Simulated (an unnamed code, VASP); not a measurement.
**One calculation of Si, two programs**

```
Si
1.0
    -3.31712    3.31712    3.16088
     3.31712   -3.31712    3.16088
     3.31712    3.31712   -3.16088
Si
8
Direct
  0.20479 0.20479 0.20479
  0.50000 0.00000 0.29521
  0.29521 0.50000 0.00000
  0.00000 0.29521 0.50000
  0.79521 0.79521 0.79521
  0.50000 0.00000 0.70479
  0.70479 0.50000 0.00000
  0.00000 0.70479 0.50000
```

Alike in both runs: task single point; functional PBEsol; k mesh 10 × 10 × 10; occupations gaussian, width 0.15 eV; no spin polarisation.

```csv
,VASP,unnamed code
version,VASP 6.6.1,unnamed code
potentials or method,"VASP PAW PBE potentials, release 64 (Si), cutoff 520 eV","scalar-relativistic, plane waves, PAW"
valence electrons in the cell,32,32
```

The unnamed code gave:

* gap on the k mesh at the Fermi level (eV): none
* pressure (GPa): 3.7
* traceless stress, the component that is largest in VASP (GPa): 4.87
* rms of the force components (eV/Å): 0.232

Question: Which values does VASP return?

Answer: gap on the k mesh at the Fermi level (eV): none; pressure (GPa): 3.8; traceless stress, the component that is largest in VASP (GPa): 4.88; rms of the force components (eV/Å): 0.236.

VASP's potentials were made for PBE, not for PBEsol, and the unnamed code warns of the same on its side. Atom by atom the forces differ by 0.006 eV/Å (rms over components). A gap of «none» marks a metal or a gap that the smearing closes. With one functional, cell and mesh, what is left measures potentials, basis and numerics.

Time and hardware:

|  | VASP | unnamed code |
| --- | --- | --- |
| wall time | not given | 2.9 s |
| run on | 1 core | 4 threads |
| processor | Intel Xeon 6975P-C | AMD EPYC 9R45 (Zen 5) |
| launch command | `mpirun -np 1 vasp_std > vasp.out` | `dft run input.yaml --threads 4 --pin off --max-ram 8192MiB --backend cpu --events-out ev --progress --plain --runs-dir out` |

Each run was timed once on a host shared with other jobs, which can slow it. A time includes anything else that the run computed. The unnamed code was a development build. These times show the scale of the cost.
